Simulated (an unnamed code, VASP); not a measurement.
# Al2O3 (glassy Al2O3) in two plane-wave programs

Wanted: the spread between two codes on one cell, functional and k mesh. Of the first pair: The structure shown is the start of the unnamed-code relaxation below; VASP solves that cell, so the two are compared at the walk's first step.

Program: the unnamed code. Level of theory: plane waves, with VASP 6.6.1 beside it; PBE. Results are calculated unless marked as measured.

### 1. The starting structure

The cell holds 180 atoms: 72 Al and 108 O. Cell: a = 12.366 Å, b = 12.105 Å, c = 12.116 Å, α = 90.2°, β = 88.7°, γ = 90.9°. As first built, before any earlier steps moved the atoms or strained the cell (in the runner's words): 180 atoms (72 Al, 108 O) placed at random at 3.05 g/cm^3, melted at 4500 K for 20 ps at fixed volume with the Morse and Coulomb pair potential with partial charges (Pedone, Malavasi, Menziani, Cormack and Segre, J. Phys. Chem. B 110, 11780 (2006)). Quenched from 4500 K to 300 K at 20 K/ps and fixed volume, held 5 ps. The density is a measured one.

### 2. The unnamed code: relaxation, PBE

The unnamed code runs on its default PAW (the set named soft_2) files.

The two programs are compared at the cell with which this relaxation starts, whose forces are those of its first step.

Input file input.yaml:

```yaml
crystal:
  lattice:
    - [12.36485, -0.09861, 0.13713]
    - [-0.09861, 12.10476, -0.02116]
    - [0.13713, -0.02116, 12.11526]
  atoms:
    - { symbol: Al, position: [0.10808, 0.34487, 0.83625] }
    - { symbol: Al, position: [0.62816, 0.66953, 0.24483] }
    - { symbol: Al, position: [0.87015, 0.3545, 0.75955] }
    - { symbol: Al, position: [0.92753, 0.41412, 0.98482] }
    - { symbol: Al, position: [0.46973, 0.65959, 0.40268] }
    - { symbol: Al, position: [0.22882, 0.57151, 0.77439] }
    - { symbol: Al, position: [0.94894, 0.80466, 0.67877] }
    - { symbol: Al, position: [0.31956, 0.53944, 0.00975] }
    - { symbol: Al, position: [0.53453, 0.65987, 0.95936] }
    - { symbol: Al, position: [0.81442, 0.53231, 0.3229] }
    - { symbol: Al, position: [0.23265, 0.12429, 0.81143] }
    - { symbol: Al, position: [0.30699, 0.93556, 0.12037] }
    - { symbol: Al, position: [0.00433, 0.14294, 0.72912] }
    - { symbol: Al, position: [0.14216, 0.92858, 0.95505] }
    - { symbol: Al, position: [0.43291, 0.24761, 0.78895] }
    - { symbol: Al, position: [0.11532, 0.4091, 0.48837] }
    - { symbol: Al, position: [0.44507, 0.0824, 0.53055] }
    - { symbol: Al, position: [0.51397, 0.40947, 0.97212] }
    - { symbol: Al, position: [0.81485, 0.58377, 0.68603] }
    - { symbol: Al, position: [0.92966, 0.05766, 0.48553] }
    - { symbol: Al, position: [0.67742, 0.53929, 0.84904] }
    - { symbol: Al, position: [0.1066, 0.62743, 0.44246] }
    - { symbol: Al, position: [0.67463, 0.18539, 0.77464] }
    - { symbol: Al, position: [0.78945, 0.15796, 0.59559] }
    - { symbol: Al, position: [0.57209, 0.86051, 0.10669] }
    - { symbol: Al, position: [0.59997, 0.3996, 0.69273] }
    - { symbol: Al, position: [0.18187, 0.76353, 0.63583] }
    - { symbol: Al, position: [0.91235, 0.9427, 0.8865] }
    - { symbol: Al, position: [0.89223, 0.74781, 0.36209] }
    - { symbol: Al, position: [0.41257, 0.14891, 0.1873] }
[... 144 atom lines left out ...]
    - { symbol: O, position: [0.20533, 0.88652, 0.39657] }
    - { symbol: O, position: [0.88042, 0.72733, 0.22414] }
    - { symbol: O, position: [0.46765, 0.84359, 0.20182] }
    - { symbol: O, position: [0.0096, 0.09361, 0.147] }
    - { symbol: O, position: [0.00663, 0.92507, 0.99319] }
    - { symbol: O, position: [0.06923, 0.83965, 0.60681] }
kpoints:
  mp_grid: { grid: [1, 1, 1] }
hamiltonian:
  xc: pbe
scf:
  occupations: { method: gaussian, width: 0.025 }
output:
  forces: true
  eigenvalues: true
  stress: true
relax:
  f_tol: 0.05
  max_steps: 70
```

Launch:

```bash
$ dft run input.yaml --threads 4 --pin off --max-ram 8192MiB --backend cpu --events-out ev --progress --plain --runs-dir out
```

Numbers of over 12 decimals in the logs are rounded to 6 here.

The program printed:

```text
Warning: output.stress: scf.convergence.dr2_threshold = 1e-7 eV (the SCF's general default) is looser than the 1.08e-8 eV advised for a printed stress (1e-10 eV for each atom of the cell: 180, of which 108 are counted). What an SCF threshold leaves in a stress goes as its square root, and in the free energy as the threshold itself, and one threshold admits the most on a small cell: [figures from the program's tests c [...]
Engine: dft, aarch64-unknown-linux-gnu
Pseudopotentials: kind: paw
Pseudopotential: Al, paw, valence charge 3, recommended cutoff 420 eV (normal), Al.paw
Pseudopotential: O, paw, valence charge 6, recommended cutoff 420 eV (normal), O.paw
Functional definition: PBE
  parameter kappa = 0.804
  parameter beta = 0.066725
  exchange = pbe_x(kappa = kappa, mu = beta*pi^2/3)
  correlation = pbe_c(beta = beta)
Crystal: 180 atoms, lattice volume = 1812.983 Å³
Basis set: ecut = 420 eV, 35451 PW (Γ), exchange–correlation on 180×162×162 points (8 copies of the dense FFT grid, shifted against one another)
Bands: 612, of which v1, the nominal top of the filled ones, is band 432 counted from 1 (431 counted from 0)
Symmetry: 1 space group operations
Space group: P1 (ITA 1), of the structure as read, at distance tolerance 1.2e-4 Å
k-points: 1
Non-local potential: Al, projectors of the file, l = 0: 2, l = 1: 2, l = 2: 1
Non-local potential: O, projectors of the file, l = 0: 2, l = 1: 2, l = 2: 1
PAW form: soft (Blöchl's): semilocal exchange-correlation on the pseudo side does not see the compensation charge
PAW one-centre angular grid: Al, 110 points (default); XC on 64 Gauss nodes
PAW one-centre angular grid: O, 110 points (default); XC on 64 Gauss nodes
Initial density: superposition of atomic densities (neutral atoms: chi_scale 0, normalization atom), corrected by the library's trained network
Initial wavefunctions: pseudopotential atomic-orbital guess
Functional: x = pbe(κ = 0.804, μ = 0.219515), c = pbe(β = 0.066725)
SCF iter   1: F=—  HF=-100215.778638 eV  |F-HF|=—  |Δ(HF+E_count)|=         —  Δρ=2.67e-3  dr2=1.57e-1  ethr=1.77e-3  ⟨swp⟩=6.0  Hψ=2755  notcnv=0  defer=86
preconditioner: auto → Resta (q_TF=auto, 2.411 Å⁻¹)  ε∞=3.4  [insulator: Δε(μ)=4.185 eV  Ē_g=16.485 eV  σ=0.025 eV  W_gap=1.00  n_scr=444 (ndim 8)  ℏωp=25.6 eV  f_vac=0.030  D(μ)=0.00/eV (n_scr^D=0)  ε∞_Penn≈3.4]
SCF iter   2: F=—  HF=-100215.755489 eV  |F-HF|=—  |Δ(HF+E_count)|=   2.31e-2  Δρ=1.37e-3  dr2=3.45e-2  ethr=1.82e-5  ⟨swp⟩=2.0  Hψ=1143  notcnv=0  defer=173
SCF iter   3: F=—  HF=-100215.766244 eV  |F-HF|=—  |Δ(HF+E_count)|=   1.08e-2  Δρ=5.66e-4  dr2=8.36e-3  ethr=4.00e-6  ⟨swp⟩=2.0  Hψ=782  notcnv=0  defer=173
SCF iter   4: F=—  HF=-100215.766525 eV  |F-HF|=—  |Δ(HF+E_count)|=   2.81e-4  Δρ=1.56e-4  dr2=4.28e-4  ethr=9.68e-7  ⟨swp⟩=2.0  Hψ=781  notcnv=0  defer=173
SCF iter   5: F=—  HF=-100215.766653 eV  |F-HF|=—  |Δ(HF+E_count)|=   1.28e-4  Δρ=9.45e-5  dr2=1.23e-4  ethr=4.95e-8  ⟨swp⟩=2.0  Hψ=955  notcnv=0  defer=173
SCF iter   6: F=-100215.766653 eV  HF=-100215.766649 eV  |F-HF|=4.12e-6  |Δ(HF+E_count)|=   4.16e-6  Δρ=2.09e-5  dr2=7.87e-6  ethr=7.23e-9  ⟨swp⟩=15.0  Hψ=3631  notcnv=0
SCF 1 converged in 6 iterations: F = -100215.766653 eV  dr2 = 7.87e-6
  greatest PAW one-centre occupation: 0.870 electrons in one spin orbital (limit 2), on the O atom at site 170 (counted from 0), in its partial waves of l = 0
relax step   1: F+E_penalty+E_count = -100215.76665284 eV  Δ(F+E_penalty+E_count) = +0.000e0 eV  max|allowed force component| = 1.356e0 eV/Å  Δτ_max = 0.0000 Å  (6 SCF iters, dr2 threshold 6.25e-5 eV, accepted)
Initial density: handed on by an earlier stage of this run
Initial wavefunctions: those handed on with the density
iter 1 solved again at ethr=7.91e-5 eV; its pass at ethr=3.10e-3 eV (dr2=6.84e-1 eV) is discarded
SCF iter   1: F=—  HF=-100218.048211 eV  |F-HF|=—  |Δ(HF+E_count)|=         —  Δρ=6.42e-3  dr2=6.85e-1  ethr=7.91e-5  ⟨swp⟩=2.0  Hψ=1886  notcnv=0  defer=173
[...]
- { symbol: O, position: [0.451420, 0.521939, 0.943431] }
    - { symbol: O, position: [0.199579, 0.989737, 0.065326] }
    - { symbol: O, position: [0.691515, 0.854342, 0.758030] }
    - { symbol: O, position: [0.778346, 0.250400, 0.484559] }
    - { symbol: O, position: [0.919818, 0.289135, 0.018090] }
    - { symbol: O, position: [0.886356, 0.921978, 0.630469] }
    - { symbol: O, position: [0.310087, 0.162758, 0.096987] }
    - { symbol: O, position: [0.911229, 0.477250, 0.678844] }
    - { symbol: O, position: [0.430972, 0.277820, 0.915087] }
    - { symbol: O, position: [0.981427, 0.299223, 0.787634] }
    - { symbol: O, position: [0.192321, 0.784668, 0.935781] }
    - { symbol: O, position: [0.272692, 0.796575, 0.150291] }
    - { symbol: O, position: [0.975512, 0.399811, 0.435839] }
    - { symbol: O, position: [0.819377, 0.634940, 0.415286] }
    - { symbol: O, position: [0.884830, 0.505822, 0.064661] }
    - { symbol: O, position: [0.390983, 0.028651, 0.440191] }
    - { symbol: O, position: [0.125320, 0.473280, 0.184272] }
    - { symbol: O, position: [0.789537, 0.903831, 0.958418] }
    - { symbol: O, position: [0.368457, 0.660877, 0.321196] }
    - { symbol: O, position: [0.673504, 0.794124, 0.152224] }
    - { symbol: O, position: [0.615093, 0.707406, 0.373354] }
    - { symbol: O, position: [0.072306, 0.671707, 0.086289] }
    - { symbol: O, position: [0.184083, 0.220065, 0.912054] }
    - { symbol: O, position: [0.467528, 0.435949, 0.675776] }
[...]
- { symbol: O, position: [0.947598, 0.549760, 0.263578] }
    - { symbol: O, position: [0.505280, 0.780374, 0.647971] }
    - { symbol: O, position: [0.217202, 0.890450, 0.398623] }
    - { symbol: O, position: [0.882568, 0.740551, 0.205911] }
    - { symbol: O, position: [0.471137, 0.835398, 0.208508] }
    - { symbol: O, position: [0.012337, 0.093661, 0.139603] }
    - { symbol: O, position: [0.000242492, 0.905902, 1.015831] }
    - { symbol: O, position: [0.082478, 0.852996, 0.598194] }
```

Run time: 10 min. Hardware: 4 threads of Arm Neoverse N1, shared host; peak memory 2.9 GiB.

### 3. VASP: single point, PBE, start cell, pair 1

The same cell, functional, mesh and smearing now go to VASP, with its own data sets.

Lines of VASP's logs that name or quote its potential files are left out.

Input file INCAR:

```
SYSTEM = Al2O3
PREC = Accurate
ENCUT = 520
EDIFF = 1E-06
NELM = 120
ISMEAR = 0
SIGMA = 0.025
LREAL = Auto
ALGO = Normal
GGA = PE
NBANDS = 558
LORBIT = 11
LWAVE = .FALSE.
LCHARG = .FALSE.
ISIF = 2
LASPH = .TRUE.
GGA_COMPAT = .FALSE.
EFERMI = MIDGAP
```

Input file POSCAR:

```
Al2O3
1.0
   12.3648500000     -0.0986100000      0.1371300000
   -0.0986100000     12.1047600000     -0.0211600000
    0.1371300000     -0.0211600000     12.1152600000
Al O
72 108
Direct
    0.1080832083      0.3448687225      0.8362491578
    0.6281635819      0.6695319773      0.2448339718
    0.8701520944      0.3545033385      0.7595526084
    0.9275314794      0.4141183060      0.9848216507
    0.4697285200      0.6595868556      0.4026775311
    0.2288231892      0.5715066064      0.7743882142
    0.9489373261      0.8046617632      0.6787719675
    0.3195637415      0.5394422059      0.0097474442
    0.5345324420      0.6598734914      0.9593572477
    0.8144224857      0.5323065227      0.3228970613
    0.2326501707      0.1242909041      0.8114334053
    0.3069870896      0.9355591520      0.1203687987
    0.0043277214      0.1429400379      0.7291161024
    0.1421611634      0.9285791149      0.9550479456
    0.4329068158      0.2476119472      0.7889533495
    0.1153165148      0.4091039636      0.4883711358
    0.4450738555      0.0823985853      0.5305466475
    0.5139707469      0.4094713740      0.9721197569
    0.8148493728      0.5837677622      0.6860283833
    0.9296598717      0.0576589374      0.4855311240
    0.6774162815      0.5392891446      0.8490380944
    0.1066002217      0.6274287447      0.4424633317
    0.6746264226      0.1853912324      0.7746438258
    0.7894477905      0.1579585268      0.5955865105
    0.5720914325      0.8605103664      0.1066883832
    0.5999676831      0.3995966001      0.6927281706
    0.1818704627      0.7635333834      0.6358275819
    0.9123518772      0.9426973593      0.8864965889
    0.8922298686      0.7478086751      0.3620865049
    0.4125727315      0.1489122495      0.1872989011
[... 144 atom lines left out ...]
    0.2053271035      0.8865222149      0.3965661739
    0.8804219420      0.7273305118      0.2241436051
    0.4676490908      0.8435925556      0.2018216447
    0.0095975913      0.0936125108      0.1470017749
    0.0066337285      0.9250716305      0.9931908050
    0.0692273602      0.8396504046      0.6068110676
```

Input file KPOINTS:

```
Automatic mesh
0
Gamma
1 1 1
0 0 0
```

Potentials, in the order of the species: Al and O (PBE family, release 64).

Launch:

```bash
$ export OMP_NUM_THREADS=3
$ mpirun -np 1 vasp_gam
```

The program printed:

```text
[banner, memory and clock lines left out]
running    1 mpi-ranks, on    1 nodes
[...]
Offloading initialized ...    1 GPUs detected
[...]
LDA part: xc-table for (Slater+PW92), standard interpolation
 POSCAR, INCAR and KPOINTS ok, starting setup
[...]
entering main loop
       N       E                     dE             d eps       ncg     rms          rms(c)
DAV:   1     0.753303438209E+04    0.75330E+04   -0.51769E+05  1132   0.154E+03
DAV:   2    -0.884459394564E+03   -0.84175E+04   -0.81317E+04  1362   0.374E+02
DAV:   3    -0.150183301974E+04   -0.61737E+03   -0.61327E+03  1312   0.106E+02
DAV:   4    -0.151223641636E+04   -0.10403E+02   -0.10368E+02  1312   0.152E+01
[...]
DAV:  17    -0.130904818859E+04    0.57584E-05   -0.10113E-04  1288   0.176E-02    0.134E-02
DAV:  18    -0.130904818750E+04    0.10992E-05   -0.16994E-05  1320   0.771E-03    0.102E-02
DAV:  19    -0.130904818656E+04    0.93619E-06   -0.87198E-06  1296   0.610E-03
   1 F= -.13090482E+04 E0= -.13090482E+04  d E =0.000000E+00
```

Parts of OUTCAR (step 3):

```text
  FREE ENERGIE OF THE ION-ELECTRON SYSTEM (eV)
  ---------------------------------------------------
  free  energy   TOTEN  =     -1309.0481865590 eV

  energy  without entropy=    -1309.0481865590  energy(sigma->0) =    -1309.04818656
```

The run ends at a pressure of 22.90 GPa, with forces up to 1.5 eV/Å.

### 4. Side by side

Known differences besides the potentials themselves: the cutoff is 420 eV in the unnamed code and 520 eV in VASP (PREC = Accurate, projectors in real space). Total energies have different zeros and are not compared.

Forces on 10 of the 180 atoms, those with the largest forces and the largest differences (eV/Å; atoms numbered as in POSCAR):

```tsv
atom	unnamed code x, y, z	VASP x, y, z
Al11	0.477, 0.662, -0.457	0.499, 0.705, -0.481
Al14	-0.333, -0.597, 0.176	-0.346, -0.646, 0.203
Al55	0.682, 0.134, 0.193	0.735, 0.150, 0.204
O108	-0.081, -1.356, -0.572	-0.084, -1.394, -0.595
O120	-0.370, 1.030, -0.185	-0.376, 1.056, -0.187
O139	-1.124, 0.274, -0.148	-1.152, 0.266, -0.163
O142	0.634, 0.673, 1.010	0.636, 0.680, 1.042
O148	0.311, 0.849, 0.717	0.306, 0.875, 0.723
O161	-0.304, -0.133, -1.218	-0.315, -0.140, -1.248
O166	-0.220, 0.211, 1.134	-0.229, 0.216, 1.152
```

The forces differ by 15 meV/Å r.m.s., which is 4.0 % of the r.m.s. force of 0.380 eV/Å (both taken over all components).

### 5. The unnamed code: relaxation, PBE

This run makes the geometry at which the two programs are then compared.

The structure compared here is the end of the unnamed-code relaxation.

This is the run of step 2 again, met here at its other cell.

### 6. VASP: single point, PBE, relaxed atoms in a fixed cell, pair 2

The same cell, functional, mesh and smearing now go to VASP, with its own data sets.

INCAR: that of step 3 with these lines changed.

```diff
@@ -2,3 +2,3 @@
 PREC = Accurate
-ENCUT = 520
+ENCUT = 600
 EDIFF = 1E-06
```

Input file POSCAR:

```
Al2O3
1.0
   12.3648500000     -0.0986100000      0.1371300000
   -0.0986100000     12.1047600000     -0.0211600000
    0.1371300000     -0.0211600000     12.1152600000
Al O
72 108
Direct
    0.1301400000      0.3417200000      0.8223300000
    0.6343600000      0.6795800000      0.2300000000
    0.8467900000      0.3673200000      0.7464600000
    0.9434400000      0.4295800000      0.9538300000
    0.4835900000      0.6547900000      0.4094400000
    0.2310500000      0.5765200000      0.7656900000
    0.9660300000      0.8170800000      0.6754500000
    0.3258800000      0.5342600000      0.0058900000
    0.5351300000      0.6532200000      0.9462100000
    0.8148900000      0.5279700000      0.3193000000
    0.2031600000      0.1003700000      0.8274500000
    0.3156600000      0.9313500000      0.1252300000
    0.9831300000      0.1556000000      0.7521200000
    0.1330200000      0.9127300000      0.9626600000
    0.3998500000      0.2341400000      0.7712400000
    0.1034700000      0.4129100000      0.4965000000
    0.4533800000      0.1046400000      0.5483800000
    0.5094800000      0.3921800000      0.9641000000
    0.8114900000      0.5844200000      0.6643900000
    0.9276600000      0.0491700000      0.5134000000
    0.6846900000      0.5204700000      0.8405000000
    0.1134700000      0.6316800000      0.4476300000
    0.6491700000      0.1650800000      0.7849000000
    0.7733100000      0.1645600000      0.6006300000
    0.5580700000      0.8724000000      0.0943800000
    0.6008700000      0.3711200000      0.6925200000
    0.1954800000      0.7771900000      0.6365900000
    0.9178100000      0.9431700000      0.9016100000
    0.9019500000      0.7445000000      0.3472600000
    0.4159200000      0.1409600000      0.1946400000
[... 144 atom lines left out ...]
    0.2172000000      0.8904500000      0.3986200000
    0.8825700000      0.7405500000      0.2059100000
    0.4711400000      0.8354000000      0.2085100000
    0.0123400000      0.0936600000      0.1396000000
    0.0002400000      0.9059000000      0.0158300000
    0.0824800000      0.8530000000      0.5981900000
```

KPOINTS is that of step 3.

The program printed:

```text
[... set-up lines as in an earlier step ...]
 entering main loop
       N       E                     dE             d eps       ncg     rms          rms(c)
DAV:   1     0.794150529842E+04    0.79415E+04   -0.55715E+05  1132   0.173E+03
DAV:   2    -0.818468891829E+03   -0.87600E+04   -0.84469E+04  1378   0.387E+02
DAV:   3    -0.149151867989E+04   -0.67305E+03   -0.66815E+03  1312   0.111E+02
DAV:   4    -0.150354666506E+04   -0.12028E+02   -0.11980E+02  1312   0.163E+01
[...]
DAV:  17    -0.131624372979E+04    0.21771E-05   -0.38872E-05  1320   0.116E-02    0.148E-02
DAV:  18    -0.131624372820E+04    0.15961E-05   -0.19883E-05  1304   0.908E-03    0.845E-03
DAV:  19    -0.131624372753E+04    0.66452E-06   -0.70063E-06  1232   0.523E-03
   1 F= -.13162437E+04 E0= -.13162437E+04  d E =0.000000E+00
```

OUTCAR, selected parts (step 6):

```text
  FREE ENERGIE OF THE ION-ELECTRON SYSTEM (eV)
  ---------------------------------------------------
  free  energy   TOTEN  =     -1316.2437275343 eV

  energy  without entropy=    -1316.2437275343  energy(sigma->0) =    -1316.24372753
```

The run ends at a pressure of 10.60 GPa, with forces up to 0.069 eV/Å.

### 7. Differences

What differs besides the data sets and the points named for the pairs above, as far as they apply: the cutoff is 420 eV in the unnamed code and 600 eV in VASP (PREC = Accurate, projectors in real space). Total energies have different zeros and are not compared.

Compared:

```tsv
quantity	unnamed code	VASP	difference
pressure (GPa)	10.89	10.60	+0.29
gap on the k mesh (eV)	3.796	3.780	+0.016
```

The largest component of a force difference here is 45 meV/Å. A gap on the mesh is an upper bound, since the band edges may lie between its points.

### 8. Outcome

```json
{
 "r.m.s. force difference (single point, PBE, start cell, pair 1)": "4.0 % of the r.m.s. force",
 "difference in gap on the k mesh (single point, PBE, relaxed atoms in a fixed cell, pair 2)": "0.016 eV",
 "r.m.s. force difference (single point, PBE, relaxed atoms in a fixed cell, pair 2)": "9.8 meV/Å"
}
```

The r.m.s. force difference is 4.0 % of the r.m.s. force (single point, PBE, start cell, pair 1), beyond the 3 % picked in this series as the mark of a large difference. What causes the difference of the single point, PBE, start cell, pair 1 pair stays open here. How closely two codes agree says nothing of how well the functional describes the real material.

[Lines on the potential files, build, host, timing and source positions are cut from VASP's logs without a mark.]

[Logs are printed without paths, hosts, clocks, repeated set-up lines and the standing remarks that a program may print on its own settings, such as how far it seeks lower states.]

[Hosts, paths, dates, database ids (printed as entryN), source tags and the programs' standing remarks are cut or masked in the printed files.]

[VASP runs that did not converge can be left out without a line of their own.]
